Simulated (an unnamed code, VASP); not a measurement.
**MnCuO2 (Crednerite) in two plane-wave programs**

Wanted: the spread between two codes on one cell, functional and k mesh. The cell is taken from a series of VASP runs on this material, whose earlier steps may have relaxed, scaled or displaced it; both programs get it as it stands.

Program: the unnamed code. Level of theory: plane waves, with VASP 6.6.1 beside it; relaxation of cell and atoms at PBEsol, DFT+U and zone-centre phonons at PBEsol, DFT+U. Results are calculated unless marked as measured.

## Step 1: Starting point

Symmetry: C2/m, No. 12, monoclinic system. Conventional cell: a = 5.586 Å, b = 2.917 Å, c = 5.823 Å, α = 90.00°, β = 103.74°, γ = 90.00°. Nearest to Mn lie 6 O at 1.95 to 2.24 Å. Nearest to Cu lie 2 O at 1.81 Å. Nearest to O lie 1 Cu at 1.81 Å and 3 Mn at 1.95 to 2.24 Å. Farther neighbours and most contacts between anions are not listed.

## Step 2: VASP: relaxation of cell and atoms, PBEsol, DFT+U

The relaxed volume is the usual yardstick between codes: its relative difference is about their pressure difference at one cell divided by the bulk modulus.

Lines of VASP's logs that name or quote its potential files are left out.

File INCAR:

```
SYSTEM = MnCuO2
PREC = Accurate
ENCUT = 520
EDIFF = 1E-06
NELM = 100
ISMEAR = 0
SIGMA = 0.05
LREAL = .FALSE.
ALGO = Normal
GGA = PS
NBANDS = 26
ISPIN = 2
MAGMOM = 4 0.6 0 0
LDAU = .TRUE.
LDAUTYPE = 2
LDAUL = 2 2 -1
LDAUU = 4 5 0
LDAUJ = 0 0 0
LDAUPRINT = 1
LASPH = .TRUE.
LMAXMIX = 4
LORBIT = 11
LWAVE = .FALSE.
LCHARG = .FALSE.
KPAR = 4
IBRION = 2
NSW = 60
ISIF = 3
EDIFFG = -0.01
```

File POSCAR:

```
MnCuO2
1.0
    2.7926571158     -1.4583286311      0.0299771144
    2.7926571158      1.4583286311      0.0299771144
   -1.4439861849      0.0000000000      5.6408443961
Mn Cu O
1 1 2
Direct
    0.0000000000      0.0000000000      0.0000000000
    0.5000000000      0.5000000000      0.5000000000
    0.4021530575      0.4021530575      0.1806834249
    0.5978469425      0.5978469425      0.8193165751
```

File KPOINTS:

```
Automatic mesh
0
Gamma
9 9 4
0 0 0
```

PAW data sets: Mn_pv, Cu and O (PBE family, release 64).

Launch:

```bash
mpirun -np 4 vasp_std
```

Numbers of over 12 decimals in the logs are rounded to 6 here.

Log:

```text
[banner, memory and clock lines left out]
running    4 mpi-ranks, on    1 nodes
 distrk:  each k-point on    1 cores,    4 groups
 distr:  one band on    1 cores,    1 groups

 POSCAR found type information on POSCAR MnCuO
 POSCAR found :  3 types and       4 ions
|                                                                             |
|               ----> ADVICE to this user running VASP <----                  |
|                                                                             |
|     You enforced a specific xc type in the INCAR file but a different       |
|     [... a line on the potential file left out ...]
|     I HOPE YOU KNOW WHAT YOU ARE DOING!                                     |
|                                                                             |

 LDA part: xc-table for (Slater+PW92), standard interpolation
 POSCAR, INCAR and KPOINTS ok, starting setup
 FFT: planning ... GRIDC
 FFT: planning ... GRID_SOFT
 FFT: planning ... GRID
 WAVECAR not read
 entering main loop
       N       E                     dE             d eps       ncg     rms          rms(c)
DAV:   1     0.364806769968E+03    0.36481E+03   -0.19053E+04 10496   0.189E+03
DAV:   2     0.896236791704E+01   -0.35584E+03   -0.33333E+03 10252   0.440E+02
DAV:   3    -0.284849427790E+02   -0.37447E+02   -0.36392E+02 11670   0.154E+02
DAV:   4    -0.296473594282E+02   -0.11624E+01   -0.11585E+01 11720   0.281E+01
DAV:   5    -0.296788151170E+02   -0.31456E-01   -0.31436E-01 12172   0.495E+00    0.231E+01
DAV:   6    -0.258104123682E+02    0.38684E+01   -0.31721E+01 14538   0.812E+01    0.204E+01
DAV:   7    -0.257406800816E+02    0.69732E-01   -0.41590E+00 11836   0.389E+01    0.117E+01
DAV:   8    -0.257885792615E+02   -0.47899E-01   -0.71130E-01 12692   0.733E+00    0.704E+00
DAV:   9    -0.257587745322E+02    0.29805E-01   -0.10201E-01 15528   0.883E+00    0.138E+00
DAV:  10    -0.257623379479E+02   -0.35634E-02   -0.36645E-02 12768   0.421E+00    0.278E-01
DAV:  11    -0.257629160706E+02   -0.57812E-03   -0.29339E-03 12658   0.553E-01    0.129E-01
DAV:  12    -0.257629845071E+02   -0.68436E-04   -0.43788E-04 13868   0.406E-01    0.769E-02
DAV:  13    -0.257629999931E+02   -0.15486E-04   -0.11581E-04 14056   0.218E-01    0.267E-02
DAV:  14    -0.257630065511E+02   -0.65580E-05   -0.15826E-05 13760   0.935E-02    0.932E-03
DAV:  15    -0.257630069023E+02   -0.35124E-06   -0.27623E-06  8860   0.264E-02
   1 F= -.25763007E+02 E0= -.25763007E+02  d E =-.257630E+02  mag=     4.0000
 curvature:   0.00 expect dE= 0.000E+00 dE for cont linesearch  0.000E+00
 trial: gam= 0.00000 g(F)=  0.100E-05 g(S)=  0.252E-05 ort = 0.000E+00 (trialstep = 0.100E+01)
 search vector abs. value=  0.352E-05
 reached required accuracy - stopping structural energy minimisation
```

From OUTCAR (step 2):

```text
ion  position               nearest neighbor table
   1  0.000  0.000  0.000-   4 1.95   4 1.95   3 1.95   3 1.95   3 2.24   4 2.24
   2  0.500  0.500  0.500-   3 1.81   4 1.81
   3  0.402  0.402  0.181-   2 1.81   1 1.95   1 1.95   1 2.24
   4  0.598  0.598  0.819-   2 1.81   1 1.95   1 1.95   1 2.24

  LATTYP: Found a base centered monoclinic cell.
 ALAT       =     5.5856360045
 B/A-ratio  =     0.5221710222
 C/A-ratio  =     1.0424476583
 COS(beta)  =    -0.2375784951

 Subroutine GETGRP returns: Found  4 space group operations
 (whereof  4 operations were pure point group operations)

The static configuration has the point symmetry C_2h.

 Found     95 irreducible k-points:

   k-points           NKPTS =     95   k-points in BZ     NKDIM =     95   number of bands    NBANDS=     26

   dimension x,y,z NGX =    24 NGY =   24 NGZ =   48
   dimension x,y,z NGXF=    48 NGYF=   48 NGZF=   96

   ENCUT  =  520.0 eV  38.22 Ry    6.18 a.u.   5.86  5.86 10.83*2*pi/ulx,y,z

   NELECT =      36.0000    total number of electrons

 k-points in reciprocal lattice and weights: Automatic mesh
   0.00000000  0.00000000  0.00000000       0.003
   0.11111111 -0.00000000  0.00000000       0.012
   0.22222222 -0.00000000  0.00000000       0.012
   0.33333333 -0.00000000  0.00000000       0.012
   0.44444444 -0.00000000  0.00000000       0.012
   0.11111111  0.11111111  0.00000000       0.006
   0.22222222  0.11111111  0.00000000       0.012
   0.33333333  0.11111111  0.00000000       0.012
   0.44444444  0.11111111  0.00000000       0.012
[...]
0.33333333  0.11111111  0.50000000       0.012
[...]
0.9528  0.0007  0.0000  0.0000  0.0000
  0.0007  0.9688  0.0000  0.0000  0.0000
  0.0000  0.0000  0.8709 -0.0075 -0.0012
  0.0000  0.0000 -0.0075  0.9691  0.0007
  0.0000  0.0000 -0.0012  0.0007  0.9524

 occupancies and eigenvectors

  o =  0.8699  v =  0.0000  0.0000  0.9978  0.0614  0.0266  0.0000  0.0000  0.0000  0.0000  0.0000      0.0000  0.0000  0.0000  0.0000  0.0000  0.0000  0.0000  0.0000  0.0000  0.0000
  o =  0.8703  v =  0.0000  0.0000  0.0000  0.0000  0.0000  0.0000  0.0000  0.9970  0.0757  0.0135      0.0000  0.0000  0.0000  0.0000  0.0000  0.0000  0.0000  0.0000  0.0000  0.0000
  o =  0.9505  v = -0.8073 -0.5901  0.0000  0.0000  0.0000  0.0000  0.0000  0.0000  0.0000  0.0000      0.0000  0.0000  0.0000  0.0000  0.0000  0.0000  0.0000  0.0000  0.0000  0.0000
  o =  0.9515  v =  0.0000  0.0000  0.0231  0.0567 -0.9981  0.0000  0.0000  0.0000  0.0000  0.0000      0.0000  0.0000  0.0000  0.0000  0.0000  0.0000  0.0000  0.0000  0.0000  0.0000
  o =  0.9524  v =  0.0000  0.0000  0.0000  0.0000  0.0000  0.0000  0.0000  0.0100  0.0458 -0.9989      0.0000  0.0000  0.0000  0.0000  0.0000  0.0000  0.0000  0.0000  0.0000  0.0000
  o =  0.9527  v =  0.0000  0.0000  0.0000  0.0000  0.0000 -0.9989  0.0463  0.0000  0.0000  0.0000      0.0000  0.0000  0.0000  0.0000  0.0000  0.0000  0.0000  0.0000  0.0000  0.0000
  o =  0.9549  v = -0.5901  0.8073  0.0000  0.0000  0.0000  0.0000  0.0000  0.0000  0.0000  0.0000      0.0000  0.0000  0.0000  0.0000  0.0000  0.0000  0.0000  0.0000  0.0000  0.0000
  o =  0.9636  v =  0.0000  0.0000 -0.0628  0.9965  0.0552  0.0000  0.0000  0.0000  0.0000  0.0000      0.0000  0.0000  0.0000  0.0000  0.0000  0.0000  0.0000  0.0000  0.0000  0.0000
  o =  0.9689  v =  0.0000  0.0000  0.0000  0.0000  0.0000  0.0463  0.9989  0.0000  0.0000  0.0000      0.0000  0.0000  0.0000  0.0000  0.0000  0.0000  0.0000  0.0000  0.0000  0.0000
  o =  0.9698  v =  0.0000  0.0000  0.0000  0.0000  0.0000  0.0000  0.0000 -0.0762  0.9961  0.0449      0.0000  0.0000  0.0000  0.0000  0.0000  0.0000  0.0000  0.0000  0.0000  0.0000

 average (electrostatic) potential at core
       1 -70.3858       2 -64.1105       3 -70.6857       4 -70.6857

 E-fermi :   5.0695

 spin component 1
 k-point     1 :       0.0000    0.0000    0.0000
  band No.  band energies     occupation
    ...
     16       2.0837      1.00000
     17       2.1811      1.00000
     18       2.2831      1.00000
     19       2.3611      1.00000
     20       4.8781      1.00000
     21       6.5819      0.00000
     22       6.9990      0.00000
     23      10.9865      0.00000
     24      12.7769      0.00000
     25      17.7051      0.00000
    ...

 k-point     2 :       0.1111   -0.0000    0.0000
  band No.  band energies     occupation
    ...
     16       2.0449      1.00000
     17       2.1091      1.00000
     18       2.2630      1.00000
     19       2.6266      1.00000
     20       4.7026      1.00000
     21       6.2758      0.00000
     22       7.2832      0.00000
     23      11.4905      0.00000
     24      12.9707      0.00000
     25      17.9365      0.00000
    ...

 k-point     3 :       0.2222   -0.0000    0.0000
  band No.  band energies     occupation
    ...
     16       2.1226      1.00000
     17       2.3803      1.00000
     18       2.6387      1.00000
     19       2.9626      1.00000
     20       4.2925      1.00000
     21       5.8082      0.00000
     22       7.7819      0.00000
     23      12.5497      0.00000
     24      13.3798      0.00000
     25      16.4538      0.00000
    ...

 k-point     4 :       0.3333   -0.0000    0.0000
  band No.  band energies     occupation
    ...
     16       2.3126      1.00000
     17       2.7067      1.00000
     18       3.0490      1.00000
     19       3.3769      1.00000
     20       3.9982      1.00000
     21       5.6616      0.00000
     22       8.1264      0.00000
     23      12.5911      0.00000
     24      13.6299      0.00000
     25      15.4399      0.00000
    ...

 k-point     5 :       0.4444   -0.0000    0.0000
  band No.  band energies     occupation
    ...
     16       2.4469      1.00000
     17       2.7614      1.00000
     18       2.9507      1.00000
     19       3.9848      1.00000
     20       4.0756      1.00000
     21       5.7282      0.00000
     22       8.3489      0.00000
     23      11.0641      0.00000
     24      14.3334      0.00000
     25      15.6886      0.00000
    ...

 k-point     6 :       0.1111    0.1111    0.0000
  band No.  band energies     occupation
    ...
     16       2.1172      1.00000
     17       2.1778      1.00000
     18       2.2717      1.00000
     19       2.5308      1.00000
     20       4.5274      1.00000
     21       6.5638      0.00000
     22       7.2566      0.00000
     23      11.4270      0.00000
     24      12.9398      0.00000
     25      17.4822      0.00000
    ...

  Total       -0.0109036     -0.0014686      0.0093073      0.0000000      0.0000000     -0.0006709
  in kB       -0.3791772     -0.0510715      0.3236654      0.0000000      0.0000000     -0.0233304
  external PRESSURE =      -0.0355278 kB  Pullay stress =       0.0000000 kB

  energy-cutoff  :      520.00
  volume of cell :       46.07
      direct lattice vectors                 reciprocal lattice vectors
     2.792657116 -1.458328631  0.029977114     0.178550329 -0.342858248  0.045706669
     2.792657116  1.458328631  0.029977114     0.178550329  0.342858248  0.045706669
    -1.443986185  0.000000000  5.640844396    -0.001897738  0.000000000  0.176792626

 POSITION                                       TOTAL-FORCE (eV/Angst)
 -----------------------------------------------------------------------------------
      0.00000      0.00000      0.00000         0.000000      0.000000     -0.000000
      2.07066      0.00000      2.85040         0.000000     -0.000000     -0.000000
      1.98525      0.00000      1.04332        -0.000288      0.000000     -0.003206
      2.15608      0.00000      4.65748         0.000288      0.000000      0.003206
 -----------------------------------------------------------------------------------
    total drift:                                0.000000     -0.000000      0.000000

  FREE ENERGIE OF THE ION-ELECTRON SYSTEM (eV)
  ---------------------------------------------------
  free  energy   TOTEN  =       -25.7630069023 eV

  energy  without entropy=      -25.7630069023  energy(sigma->0) =      -25.76300690

 reached required accuracy - stopping structural energy minimisation

 total charge
# of ion       s       p       d       tot
------------------------------------------
    1        0.295   6.331   4.847  11.473
    2        0.428   0.331   9.381  10.139
    3        1.552   3.468   0.000   5.021
    4        1.552   3.468   0.000   5.021
--------------------------------------------------
tot          3.827  13.598  14.228  31.654

 magnetization (x)
# of ion       s       p       d       tot
------------------------------------------
    1        0.035   0.033   3.841   3.909
    2        0.011   0.007  -0.024  -0.005
    3        0.006  -0.023   0.000  -0.017
    4        0.006  -0.023   0.000  -0.017
--------------------------------------------------
tot          0.058  -0.006   3.817   3.870

[... 6 further parts left out ...]
```

CONTCAR:

```
MnCuO2
   1.00000000000000
     2.7926571158000000   -1.4583286311000001    0.0299771144000000
     2.7926571158000000    1.4583286311000001    0.0299771144000000
    -1.4439861849000000    0.0000000000000000    5.6408443961000003
  Mn              Cu              O
     1     1     2
Direct
     0.0000000000000000    0.0000000000000000    0.0000000000000000
     0.5000000000000000    0.5000000000000000    0.5000000000000000
     0.4021530575000014    0.4021530575000014    0.1806834249000033
     0.5978469424999986    0.5978469424999986    0.8193165750999967
```

The run keeps the 4 symmetry operations of its start, so it cannot find a distortion of lower symmetry.

[end of part 1 of 3]

[Lines on the potential files, build, host, timing and source positions are cut from VASP's logs without a mark.]

[Logs are printed without paths, hosts, clocks, repeated set-up lines and the standing remarks that a program may print on its own settings, such as how far it seeks lower states.]

[Hosts, paths, dates, database ids (printed as entryN), source tags and the programs' standing remarks are cut or masked in the printed files.]
